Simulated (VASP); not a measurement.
# HfAu in VASP: notebook, part 2 of 2

VASP 6.6.1. Earlier steps stand in the parts before.

## Step 4: Single point, LDA

Contents of INCAR:

```
  PREC = Accurate
  ENCUT = 400
  EDIFF = 1E-6
  ISMEAR = 1
  SIGMA = 0.2
  LREAL = False
  LASPH = True
  NELM = 120
  ALGO = Normal
  ISIF = 2
  LWAVE = False
  LCHARG = False
  GGA = CA
  NBANDS = 52
  GGA_COMPAT = False
```

Contents of KPOINTS:

```
Automatic mesh
0
Gamma
  1 2 1
```

Contents of POSCAR:

```
HfAu
1.0
    6.9677200000      0.0000000000      0.0000000000
    0.0000000000      3.4838600000      0.0000000000
    0.0000000000      0.0000000000      6.3205200000
Hf Au
4 4
Direct
    0.0045686394      0.5075097736      0.8448883953
    0.2516231996     -0.0029214722      0.1419296197
    0.5046409729      0.5069405774      0.8568535500
    0.7565542243      0.0006630576      0.1514066881
   -0.0022071782      0.5052823592      0.3781597084
    0.2441909262     -0.0116706756      0.6241913640
    0.5023593084      0.4897406899      0.3708745483
    0.7425073051     -0.0034682794      0.6281861303
```

Run with:

```console
$ cat potpaw_LDA.64/Hf_pv/POTCAR potpaw_LDA.64/Au/POTCAR > POTCAR
$ mpirun -np 1 vasp_std > vasp.out
```

Wall time 13 s (1 thread of AMD EPYC 7R13 (Zen 3), shared host); peak memory 0.14 GiB.

Results (log left out):

* Free energy: -62.4641 eV
* Pressure: -3.8 GPa
* Largest force: 0.987 eV/Å
* Band gap on the k mesh: zero (bands 42 and 43 overlap by 0.02 eV)

Forces in eV/Å, atoms in the order of the input:
```
Hf  -0.212 -0.241 -0.469
Hf  -0.042  0.145  0.975
Hf  -0.199 -0.201 -0.849
Hf   0.040  0.060  0.535
Au   0.054 -0.207 -0.005
Au   0.493  0.274 -0.160
Au  -0.285  0.044  0.177
Au   0.151  0.125 -0.205
```

Stress tensor (GPa, compression positive):
```
-1.94  0.15 -0.50
 0.15 -2.09 -0.68
-0.50 -0.68 -7.37
```

Levels at points of the mesh, in eV from the Fermi level:
| k point | band 38 | band 39 | band 40 | band 41 | band 42 | band 43 | band 44 | band 45 | band 46 | band 47 |
| --- | --- | --- | --- | --- | --- | --- | --- | --- | --- | --- |
| (0.00, 0.00, 0.00) | -1.61 | -1.60 | -1.47 | 0.00 | 0.01 | 0.47 | 0.49 | 0.67 | 0.72 | 1.50 |
| (0.00, 0.50, 0.00) | -2.04 | -1.60 | -1.57 | -0.30 | -0.29 | -0.01 | 0.02 | 0.65 | 0.71 | 1.83 |

Caveat: the k points lie up to 0.99 Å⁻¹ apart, too coarse for converged energies, forces and pressures; spin-orbit coupling is left out, which moves the levels of the heavy elements.

## Step 5: Molecular dynamics, LDA

Contents of INCAR:

```
ALGO = Normal
EDIFF = 1E-5
ENCUT = 350
GGA = CA
GGA_COMPAT = F
IBRION = 0
ISIF = 2
ISMEAR = 1
ISYM = 0
LANGEVIN_GAMMA = 5 5
LASPH = T
LCHARG = F
LREAL = F
LWAVE = F
MAXMIX = 40
MDALGO = 3
NELM = 120
NELMIN = 4
NSW = 15
POTIM = 1.0
PREC = Normal
RANDOM_SEED = 285 0 0
SIGMA = 0.2
TEBEG = 1200.0
TEEND = 1200.0
```

Contents of KPOINTS:

```
k-points
0
Gamma
  1 2 1
```

Contents of POSCAR:

```
HfAu
1.0
    6.9677200000      0.0000000000      0.0000000000
    0.0000000000      3.4838600000      0.0000000000
    0.0000000000      0.0000000000      6.3205200000
Hf Au
4 4
Direct
    0.0000000000      0.5000000000      0.8515800000
    0.2500000000      0.0000000000      0.1484200000
    0.5000000000      0.5000000000      0.8515800000
    0.7500000000      0.0000000000      0.1484200000
    0.0000000000      0.5000000000      0.3714300000
    0.2500000000      0.0000000000      0.6285700000
    0.5000000000      0.5000000000      0.3714300000
    0.7500000000      0.0000000000      0.6285700000
```

Potentials or basis: VASP PAW LDA potentials, release 64 (Hf_pv, Au).

Run with:

```console
$ cat potpaw_LDA.64/Hf_pv/POTCAR potpaw_LDA.64/Au/POTCAR > POTCAR
$ mpirun -np 1 vasp_std > vasp.out
```

OUTCAR:

```text
EDIFF = 1E-5
   ENCUT = 350
   GGA = CA
   IBRION = 0
   ISIF = 2
   ISMEAR = 1
   ISYM = 0
   LASPH = T
   LREAL = F
   NELM = 120
   NELMIN = 4
   NSW = 15
   POTIM = 1.0
   PREC = Normal
   TEBEG = 1200.0

 ion  position               nearest neighbor table
   1  0.000  0.500  0.852-   6 2.84   8 2.84   6 2.84   8 2.84   5 3.03   2 3.10   4 3.10   4 3.10
                             2 3.10   5 3.29   3 3.48   3 3.48
   2  0.250  0.000  0.148-   5 2.84   7 2.84   5 2.84   7 2.84   6 3.03   1 3.10   3 3.10   3 3.10
                             1 3.10   6 3.29   4 3.48   4 3.48
   3  0.500  0.500  0.852-   6 2.84   8 2.84   6 2.84   8 2.84   7 3.03   2 3.10   4 3.10   4 3.10
                             2 3.10   7 3.29   1 3.48   1 3.48
   4  0.750  0.000  0.148-   5 2.84   7 2.84   5 2.84   7 2.84   8 3.03   1 3.10   3 3.10   3 3.10
                             1 3.10   8 3.29   2 3.48   2 3.48
   5  0.000  0.500  0.371-   2 2.84   4 2.84   2 2.84   4 2.84   6 2.95   8 2.95   6 2.95   8 2.95
                             1 3.03   1 3.29   7 3.48   7 3.48
   6  0.250  0.000  0.629-   1 2.84   3 2.84   1 2.84   3 2.84   5 2.95   7 2.95   5 2.95   7 2.95
                             2 3.03   2 3.29   8 3.48   8 3.48
   7  0.500  0.500  0.371-   2 2.84   4 2.84   2 2.84   4 2.84   6 2.95   8 2.95   6 2.95   8 2.95
                             3 3.03   3 3.29   5 3.48   5 3.48
   8  0.750  0.000  0.629-   1 2.84   3 2.84   1 2.84   3 2.84   5 2.95   7 2.95   5 2.95   7 2.95
                             4 3.03   4 3.29   6 3.48   6 3.48

IMPORTANT INFORMATION: All symmetrisations will be switched off!
NOSYMM: (Re-)initialisation of all symmetry stuff for point group C_1.

----------------------------------------------------------------------------------------

                                     Primitive cell

  volume of cell :     153.4278

  direct lattice vectors                    reciprocal lattice vectors
     6.967720000  0.000000000  0.000000000     0.143518970  0.000000000  0.000000000
     0.000000000  3.483860000  0.000000000     0.000000000  0.287037941  0.000000000
     0.000000000  0.000000000  6.320520000     0.000000000  0.000000000  0.158214830

  length of vectors
     6.967720000  3.483860000  6.320520000     0.143518970  0.287037941  0.158214830

  position of ions in fractional coordinates (direct lattice)
     0.000000000  0.500000000  0.851580000
[... 113 lines left out ...]
  ---------------------------------------------------
  free energy    TOTEN  =       -62.51506935 eV

  energy without entropy =      -62.42652462  energy(sigma->0) =      -62.48555444

------------------------ aborting loop because EDIFF is reached ----------------------------------------

  FORCE on cell =-STRESS in cart. coord.  units (eV):
  Direction    XX          YY          ZZ          XY          YZ          ZX
  --------------------------------------------------------------------------------------
  -------------------------------------------------------------------------------------
  Total       -2.1058592     -2.1058849     -7.7052143      0.0000367     -0.0000023     -0.0000075
  in kB      -21.9905316    -21.9907994    -80.4620531      0.0003835     -0.0000243     -0.0000781
  external PRESSURE =     -41.4811280 kB  Pullay stress =       0.0000000 kB
[... 133 lines left out ...]
  ENERGY OF THE ELECTRON-ION-THERMOSTAT SYSTEM (eV)
  ---------------------------------------------------
% ion-electron   TOTEN  =       -62.519074  see above
  kinetic energy EKIN   =         1.268979
  kin. lattice  EKIN_LAT=         0.000000  (temperature 1227.15 K)
  nose potential ES     =         0.000000
  nose kinetic   EPS    =         0.000000
  ---------------------------------------------------
  total energy   ETOTAL =       -61.250095 eV

[... ionic steps 4 to 12 ...]

--------------------------------------- Ionic step       13  -------------------------------------------

 number of electron      83.9999964 magnetization

------------------------ aborting loop because EDIFF is reached ----------------------------------------
[... 99 lines left out ...]
--------------------------------------- Ionic step       15  -------------------------------------------

 number of electron      83.9999957 magnetization

 Free energy of the ion-electron system (eV)
  ---------------------------------------------------
  ext. energy  EPLUGINS =         0.00000000
  ---------------------------------------------------
  free energy    TOTEN  =       -62.47413237 eV

  energy without entropy =      -62.38781711  energy(sigma->0) =      -62.44536062

 E-fermi :   7.3673     XC(G=0): -12.2841

 val. band max:        7.3621297058   @ k =   0.0000   0.5000   0.0000
 cond. band min:       7.3836411421   @ k =   0.0000   0.5000   0.0000
 fundamental gap:      0.0215114362
 Fermi energy:         7.3672985499

 k-point     1 :       0.0000    0.0000    0.0000
  band No.  band energies     occupation
      1     -24.0525      2.00000
      2     -24.0397      2.00000
      3     -24.0179      2.00000
      4     -23.7796      2.00000
      5     -23.7767      2.00000
      6     -23.7561      2.00000
[... 42 lines left out ...]
     49       9.3531     -0.00000
     50       9.8524     -0.00000

 k-point     2 :       0.0000    0.5000    0.0000
  band No.  band energies     occupation
      1     -24.0423      2.00000
      2     -24.0334      2.00000
      3     -23.9751      2.00000
      4     -23.9722      2.00000
      5     -23.8767      2.00000
      6     -23.8569      2.00000
[... 83 lines left out ...]
  ENERGY OF THE ELECTRON-ION-THERMOSTAT SYSTEM (eV)
  ---------------------------------------------------
% ion-electron   TOTEN  =       -62.474132  see above
  kinetic energy EKIN   =         1.235075
  kin. lattice  EKIN_LAT=         0.000000  (temperature 1194.36 K)
  nose potential ES     =         0.000000
  nose kinetic   EPS    =         0.000000
  ---------------------------------------------------
  total energy   ETOTAL =       -61.239057 eV
```

Wall time 49 s (1 thread of AMD EPYC 7R13 (Zen 3), shared host); peak memory 0.12 GiB.

Step by step:
| step | potential energy change (eV) | largest force (eV/Å) | pressure (GPa) | volume (Å³) | temperature (K) |
| --- | --- | --- | --- | --- | --- |
| 1 | 0.0000 | 0.6288 | -4.15 | 153.43 | 1237 |
| 2 | -0.0025 | 0.6039 | -4.13 | 153.43 | 1243 |
| 3 | -0.0040 | 0.5775 | -4.07 | 153.43 | 1227 |
| 4 | -0.0054 | 0.5484 | -4.02 | 153.43 | 1264 |
| 5 | -0.0056 | 0.5184 | -3.95 | 153.43 | 1254 |
| 6 | -0.0045 | 0.4928 | -3.89 | 153.43 | 1203 |
| 7 | -0.0028 | 0.5004 | -3.83 | 153.43 | 1101 |
| 8 | -0.0005 | 0.5392 | -3.76 | 153.43 | 1054 |
| 9 | 0.0028 | 0.5804 | -3.68 | 153.43 | 1096 |
| 10 | 0.0071 | 0.6206 | -3.61 | 153.43 | 1108 |
| 11 | 0.0121 | 0.6630 | -3.54 | 153.43 | 1101 |
| 12 | 0.0179 | 0.7049 | -3.43 | 153.43 | 1112 |
| 13 | 0.0246 | 0.7466 | -3.33 | 153.43 | 1116 |
| 14 | 0.0321 | 0.7893 | -3.25 | 153.43 | 1143 |
| 15 | 0.0409 | 0.8341 | -3.14 | 153.43 | 1194 |

Caveat: the k points lie up to 0.99 Å⁻¹ apart, too coarse for converged energies, forces and pressures; spin-orbit coupling is left out, which moves the levels of the heavy elements.

## Step 6: The runs side by side

| task | cell | cutoff (eV) | gap on the mesh (eV) | pressure (GPa) | largest force (eV/Å) |
| --- | --- | --- | --- | --- | --- |
| single point | as given, atomic positions A | 400 | none | -3.9 | 0.75 |
| single point | as given, atomic positions B | 400 | none | -3.9 | 0.87 |
| single point | as given, atomic positions C | 400 | none | -3.8 | 0.99 |
| molecular dynamics | as given, atomic positions D | 350 | - | - | - |

Alike in all rows: level LDA; potentials or basis VASP PAW LDA potentials, release 64 (Hf_pv, Au); no spin polarisation; k mesh 1 × 2 × 1; smearing methfessel-paxton 0.2 eV.

Caveats: all runs use coarse meshes; spin-orbit coupling is left out, which moves the levels of the heavy elements.

Total energies depend on the potentials used, so only differences within one code and one set of settings carry meaning.
